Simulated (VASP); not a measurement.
# TlNiF3 (Pm-3m) in VASP: notebook

The runs below take TlNiF3 through single point, with PBEsol+U.

Everything below comes from runs of VASP 6.6.1. Logs are shortened: lines on timing, memory, paths and dates and some standing lists are left out, and cuts for length are marked.

### Step 1. The cell of the first run

Symmetry: Pm-3m, No. 221, cubic system. The conventional cell has a = 4.087 Å, b = 4.087 Å, c = 4.087 Å, α = 90.00°, β = 90.00°, γ = 90.00°. Tl (site symmetry m-3m) has 12 F at 2.89 Å and 8 Ni at 3.54 Å within 3.8 Å. Ni (site symmetry m-3m) has 6 F at 2.04 Å within 2.7 Å. Within 2.7 Å of F (site symmetry 4/mmm) lie 2 Ni at 2.04 Å.

### Step 2. Single point, PBEsol+U, collinear spin, ferromagnetic start

INCAR

```
PREC     = Accurate       # precision mode
ENCUT    = 520            # plane-wave cutoff, eV
EDIFF    = 1E-7           # SCF threshold, eV
ISMEAR   = -1             # smearing method
SIGMA    = 0.1            # smearing width, eV
LREAL    = F              # projectors in reciprocal space
LASPH    = T              # aspherical terms in the spheres
NELM     = 150            # most SCF steps
ALGO     = Normal         # electronic algorithm
ISIF     = 2              # what is computed and relaxed
LWAVE    = F              # write WAVECAR
LCHARG   = T              # write CHGCAR
ISPIN    = 2              # spin polarisation
MAGMOM   = 0 2 0 0 0      # initial moments
LORBIT   = 11             # projections on sites
LMAXMIX  = 4              # l up to which the mixer works
LDAU     = T              # DFT+U
LDAUTYPE = 2            
LDAUL    = -1 2 -1        # shell
LDAUU    = 0 2 0          # U, eV
LDAUJ    = 0 0 0        
LDAUPRINT= 1            
GGA      = PS             # functional
LELF     = T              # ELF
LVHAR    = T            
NBANDS   = 34             # bands
```

KPOINTS

```
Automatic mesh
0
Gamma
  5 5 5
```

POSCAR

```
TlNiF3
1.0
    4.0873580000      0.0000000000      0.0000000000
    0.0000000000      4.0873580000      0.0000000000
    0.0000000000      0.0000000000      4.0873580000
Tl Ni F
1 1 3
Direct
    0.5000000000      0.5000000000      0.5000000000
    0.0000000000      0.0000000000      0.0000000000
    0.5000000000      0.0000000000      0.0000000000
    0.0000000000      0.5000000000      0.0000000000
    0.0000000000      0.0000000000      0.5000000000
```

Potentials or basis: VASP PAW PBE potentials, release 64 (Tl_d, Ni, F).

Started as:

```
$ cat potpaw_PBE.64/Tl_d/POTCAR potpaw_PBE.64/Ni/POTCAR potpaw_PBE.64/F/POTCAR > POTCAR
$ mpirun -np 1 vasp_std > vasp.out
```

OUTCAR:

```text
PREC = Accurate
   ENCUT = 520
   EDIFF = 1E-7
   ISMEAR = -1
   LREAL = F
   LASPH = T
   NELM = 150
   ISIF = 2
   ISPIN = 2
   LORBIT = 11
   GGA = PS

 ion  position               nearest neighbor table
   1  0.500  0.500  0.500-   3 2.89   4 2.89   5 2.89   3 2.89   4 2.89   3 2.89   5 2.89   3 2.89
                             4 2.89   5 2.89   4 2.89   5 2.89   2 3.54   2 3.54   2 3.54   2 3.54
   2  0.000  0.000  0.000-   3 2.04   4 2.04   5 2.04   5 2.04   4 2.04   3 2.04   1 3.54   1 3.54
                             1 3.54   1 3.54   1 3.54   1 3.54   1 3.54   1 3.54
   3  0.500  0.000  0.000-   2 2.04   2 2.04   1 2.89   1 2.89   1 2.89   1 2.89
   4  0.000  0.500  0.000-   2 2.04   2 2.04   1 2.89   1 2.89   1 2.89   1 2.89
   5  0.000  0.000  0.500-   2 2.04   2 2.04   1 2.89   1 2.89   1 2.89   1 2.89

  LATTYP: Found a simple cubic cell.
 ALAT       =     4.0873580000

  Lattice vectors:

 A1 = (   4.0873580000,   0.0000000000,   0.0000000000)
 A2 = (   0.0000000000,   4.0873580000,   0.0000000000)
 A3 = (   0.0000000000,   0.0000000000,   4.0873580000)

Analysis of symmetry for initial positions (statically):
=====================================================================
 Subroutine PRICEL returns:
 Original cell was already a primitive cell.

 Routine SETGRP: Setting up the symmetry group for a
 simple cubic supercell.

 Subroutine GETGRP returns: Found 48 space group operations
 (whereof 48 operations were pure point group operations)
 out of a pool of 48 trial point group operations.

The static configuration has the point symmetry O_h .

Analysis of symmetry for dynamics (positions and initial velocities):
=====================================================================
 Subroutine PRICEL returns:
 Original cell was already a primitive cell.

 Routine SETGRP: Setting up the symmetry group for a
 simple cubic supercell.

 Subroutine GETGRP returns: Found 48 space group operations
 (whereof 48 operations were pure point group operations)
 out of a pool of 48 trial point group operations.

The dynamic configuration has the point symmetry O_h .

Analysis of structural, dynamic, and magnetic symmetry:
=====================================================================
 Subroutine PRICEL returns:
 Original cell was already a primitive cell.

 Routine SETGRP: Setting up the symmetry group for a
 simple cubic supercell.

[... 167 lines left out ...]
  o =  1.0142  v =  0.0000  0.0000 -1.0000 -0.0000 -0.0023  0.0000  0.0000  0.0000  0.0000  0.0000      0.0000  0.0000  0.0000  0.0000  0.0000  0.0000  0.0000  0.0000  0.0000  0.0000
  o =  1.0142  v =  0.0000 -0.0000 -0.0023  0.0000  1.0000  0.0000  0.0000  0.0000  0.0000  0.0000      0.0000  0.0000  0.0000  0.0000  0.0000  0.0000  0.0000  0.0000  0.0000  0.0000

 number of electron      43.9999985 magnetization       1.9999521

 Free energy of the ion-electron system (eV)
  ---------------------------------------------------
  ext. energy  EPLUGINS =         0.00000000
  ---------------------------------------------------
  free energy    TOTEN  =       -22.43935765 eV

  energy without entropy =      -22.43911769  energy(sigma->0) =      -22.43923767

 E-fermi :   3.4914     XC(G=0): -10.8112

 val. band max:        2.7701139174   @ k =   0.4000   0.4000   0.0000
 cond. band min:       4.2157502864   @ k =   0.0000   0.0000   0.0000
 fundamental gap:      1.4456363690
 Fermi energy:         3.4913889033

 spin component 1

 k-point     1 :       0.0000    0.0000    0.0000
  band No.  band energies     occupation
      1     -19.4181      1.00000
      2     -18.8109      1.00000
      3     -18.8109      1.00000
      4      -5.8552      1.00000
      5      -5.8552      1.00000
      6      -5.7622      1.00000
[... 359 lines left out ...]
     33      21.1285      0.00000
     34      22.3468      0.00000
 Fermi energy:         3.4913889033

 spin component 2

 k-point     1 :       0.0000    0.0000    0.0000
  band No.  band energies     occupation
      1     -19.2837      1.00000
      2     -18.6336      1.00000
      3     -18.6336      1.00000
      4      -5.8552      1.00000
      5      -5.8552      1.00000
      6      -5.7623      1.00000
[... 359 lines left out ...]
     33      21.3449      0.00000
     34      22.3411      0.00000

------------------------ aborting loop because EDIFF is reached ----------------------------------------

  FORCE on cell =-STRESS in cart. coord.  units (eV):
  Direction    XX          YY          ZZ          XY          YZ          ZX
  --------------------------------------------------------------------------------------
  -------------------------------------------------------------------------------------
  Total       -0.6811327     -0.6811327     -0.6811327     -0.0000000      0.0000000     -0.0000000
  in kB      -15.9813789    -15.9813789    -15.9813789     -0.0000000      0.0000000     -0.0000000
  external PRESSURE =     -15.9813789 kB  Pullay stress =       0.0000000 kB

 VOLUME and BASIS-vectors are now :
 -----------------------------------------------------------------------------
  energy-cutoff  :      520.00
  volume of cell :       68.29
      direct lattice vectors                 reciprocal lattice vectors
     4.087358000  0.000000000  0.000000000     0.244656817  0.000000000  0.000000000
     0.000000000  4.087358000  0.000000000     0.000000000  0.244656817  0.000000000
     0.000000000  0.000000000  4.087358000     0.000000000  0.000000000  0.244656817

 POSITION                                       TOTAL-FORCE (eV/Angst)
 -----------------------------------------------------------------------------------
      2.04368      2.04368      2.04368         0.000000      0.000000      0.000000
      0.00000      0.00000      0.00000         0.000000      0.000000      0.000000
      2.04368      0.00000      0.00000         0.000000      0.000000      0.000000
      0.00000      2.04368      0.00000         0.000000      0.000000      0.000000
      0.00000      0.00000      2.04368         0.000000      0.000000      0.000000
 -----------------------------------------------------------------------------------
    total drift:                                0.000000     -0.000000      0.000000

  FREE ENERGIE OF THE ION-ELECTRON SYSTEM (eV)
  ---------------------------------------------------
  free  energy   TOTEN  =       -22.4393576510 eV

  energy  without entropy=      -22.4391176907  energy(sigma->0) =      -22.43923767

 total charge

# of ion       s       p       d       tot
------------------------------------------
    1        1.331   0.102   9.681  11.114
    2        0.279   0.344   8.115   8.738
    3        1.734   4.324   0.000   6.058
    4        1.734   4.324   0.000   6.058
    5        1.734   4.324   0.000   6.058
--------------------------------------------------
tot          6.812  13.418  17.796  38.026

 magnetization (x)

# of ion       s       p       d       tot
------------------------------------------
    1        0.000  -0.001  -0.000  -0.001
    2        0.012   0.012   1.761   1.785
    3        0.005   0.062   0.000   0.067
    4        0.005   0.062   0.000   0.067
    5        0.005   0.062   0.000   0.067
--------------------------------------------------
tot          0.028   0.196   1.761   1.985
```

It took 41 s on 1 thread of Intel Xeon Platinum 8375C at 2.90GHz (Ice Lake), shared host; peak memory 0.2 GiB.

What came out:

| Quantity | Value |
| --- | --- |
| Free energy | -22.4394 eV |
| Pressure | -1.6 GPa |
| Band gap on the k mesh | 1.45 eV (least direct gap 1.69 eV) |
| Net moment | 2.00 μB per cell |
| Site moments | Tl -0.00; Ni +1.78; F +0.07 μB |
| Valence electrons inside the program's atomic spheres | Tl 11.11; Ni 8.74; F 6.06 |

Levels at points of the mesh, in eV from the valence-band top:
Spin up:
```csv
k point,band 20,band 21,band 22,band 23,band 24,band 25,band 26,band 27
"(0.00, 0.00, 0.00)",-2.77,-2.59,-2.59,-2.59,5.93,8.48,8.48,8.48
```
Spin down:
```
           k point  band 17  band 18  band 19  band 20  band 21  band 22  band 23  band 24  band 25  band 26
(0.00, 0.00, 0.00)    -2.63    -2.63    -1.47    -1.47    -1.47     1.45     1.45     6.36     8.51     8.51
```

Eigenvalues of the final occupation matrices:
| site | spin | trace | eigenvalues |
| --- | --- | --- | --- |
| site 2 d | 1 | 4.95 | 0.97 0.97 0.97 1.01 1.01 |
| site 2 d | 2 | 3.19 | 0.14 0.14 0.97 0.97 0.97 |

Caveat: the PAW data sets were made with another functional, which shifts forces and pressure a little; spin-orbit coupling is left out, which moves the levels of the heavy elements; an odd mesh through Γ misses points on the zone boundary, where band edges can lie; a cell with one magnetic atom can't hold antiferromagnetic order, which such compounds often take.

(Part 1 of 3 ends here.)
